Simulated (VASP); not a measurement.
Write the native input for VASP 6.6.1 that does the following.

```yaml
Task: single point
Functional: PBE
Potentials_or_basis: VASP PAW PBE potentials, release 64 (Tl_d, I)
Cutoff: 520 eV
k_mesh: 6 × 6 × 6
Occupations: fermi-dirac, width 0.05 eV
Spin: no spin polarisation
Dipole_correction: no
Further_INCAR_settings: ALGO = Normal; EDIFF = 1e-06; NBANDS = 17
```

The structure of TlI lies in POSCAR:

```
TlI
1.0
    4.1123024844      0.0000000000      0.0000000000
    0.0000000000      4.1123024844      0.0000000000
    0.0000000000      0.0000000000      4.1123024844
Tl I
1 1
Direct
    0.0000000000      0.0000000000      0.0000000000
    0.5000000000      0.5000000000      0.5000000000
```

The cell isn't the ideal one: volume scaled by 0.94.

These files were run (other wordings do the same):

INCAR

```
PREC = Accurate
ENCUT = 520
EDIFF = 1E-6
ISMEAR = -1
SIGMA = 0.05
LREAL = False
LASPH = True
NELM = 100
ALGO = Normal
ISIF = 2
LWAVE = False
LCHARG = True
GGA = PE
LELF = True
LVHAR = True
NBANDS = 17
```

KPOINTS

```
Automatic mesh
0
Gamma
  6 6 6
```

Potentials or basis: VASP PAW PBE potentials, release 64 (Tl_d, I).

Run with:

```bash
$ cat potpaw_PBE.64/Tl_d/POTCAR potpaw_PBE.64/I/POTCAR > POTCAR
$ mpirun -np 1 vasp_std > vasp.out
```

Results of the run:

The pressure is 2.8 GPa and the band gap on the k mesh is 1.38 eV, indirect (least direct gap 1.83 eV).

Caveat: spin-orbit coupling is left out, which as a rule narrows the gap of such compounds by several tenths of an eV.

Wall time 14 s on 1 thread of Intel(R) Xeon(R) Platinum 8488C (Sapphire Rapids), on a shared host, peak memory 0.18 GiB.
